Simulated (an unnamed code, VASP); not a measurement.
# Na3Al: VASP beside the unnamed code

```
Na Al
1.0
     0.00718    3.81134    3.79697
     3.81134    0.00718    3.79697
     3.83299    3.83299   -0.01447
Na Al
3 1
Direct
  0.25022 0.25022 0.24956
  0.74978 0.74978 0.75044
  0.50000 0.50000 0.50000
  0.00000 0.00000 0.00000
```

The cell comes from a database or a generator and needn't be the stable form of this composition.

Alike in both runs: functional PBEsol; k mesh 6 × 6 × 6; occupations methfessel-paxton of order 1, width 0.15 eV; no spin polarisation.

The unnamed code relaxed the structure, and its values are those at the end. VASP's run is a single point on that final structure, the one shown.

|  | VASP | unnamed code |
| --- | --- | --- |
| version | VASP 6.6.1 | unnamed code |
| potentials or method | VASP PAW PBE potentials, release 64 (Na_pv, Al) | plane waves, PAW |
| plane-wave cutoff (eV) | 520 | 463 |
| valence electrons in the cell | 24 | 30 |

```csv
,VASP,unnamed code,unnamed code less VASP
pressure (GPa),0.0,0.0,-0.05
```

With one functional, cell and mesh, what is left measures potentials, basis and numerics. The two sets of potentials don't hold the same shells in valence. The unnamed code warned: «symmetry_narrowed_by_cell_relaxation».

Caveats: the PAW data sets were made with another functional, which shifts forces and pressure a little (VASP).
